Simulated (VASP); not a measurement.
Crystal: KPdN.

```
Pd K N
1.0
     3.76301    0.00000    0.00000
     0.00000    9.09220    0.00000
    -0.00674    0.00000    3.77543
Pd K N
2 2 2
Direct
  0.50000 0.50000 0.50000
  0.50000 0.00000 0.50000
  0.00000 0.74977 0.00000
  0.00000 0.25023 0.00000
  0.00000 0.50000 0.50000
  0.50000 0.00000 0.00000
```

The cell comes from a database or a generator and needn't be the stable form of this composition.

```yaml
Program: VASP 6.6.1
Task: single point
Functional: PBE
Potentials_or_basis: VASP PAW PBE potentials, release 64 (Pd, K_sv, N)
Cutoff: 520 eV
k_mesh: 7 × 3 × 7
Occupations: fermi-dirac, width 0.05 eV
Spin: no spin polarisation
```

On this cell: pressure -1.1 GPa; largest force 0.006 eV/Å; band gap on the k mesh none (metal or under the smearing width).

The same run follows on a disturbed copy (atoms moved at random, drawn with an rms of 0.05 Å):

```
Pd K N
1.0
     3.76301    0.00000    0.00000
     0.00000    9.09220    0.00000
    -0.00674    0.00000    3.77543
Pd K N
2 2 2
Direct
  0.49765 0.50089 0.49922
  0.49895 0.99842 0.50758
  0.00132 0.74698 0.99848
  0.00680 0.25073 0.00298
  0.99332 0.50374 0.49349
  0.50682 0.00251 0.98564
```

Question: What does the disturbed cell give?

Answer: The energy (extrapolated to zero smearing) moves by +19.4 meV/atom; pressure -0.6 GPa; largest force 2.490 eV/Å; band gap on the k mesh none (metal or under the smearing width).

Forces in eV/Å, atoms in the order of the input:
```
Pd  -0.464  0.100 -0.156
Pd   0.233  0.197 -2.471
K   -0.004  0.079  0.006
K   -0.031 -0.002 -0.011
N    0.486 -0.172  0.183
N   -0.219 -0.202  2.449
```

Stress tensor (GPa, compression positive):
```
-1.23 -0.02  0.10
-0.02 -0.03  0.14
 0.10  0.14 -0.65
```

Run times: of two timed runs behind this (PBE single point; inputs of 6 atoms), the shorter took 3.4 min of wall time and the longer 5.7 min, on one MPI rank of AMD EPYC 7R13 (Zen 3). Launch command: `mpirun -np 1 vasp_std > vasp.out`. The hosts were shared with other jobs.
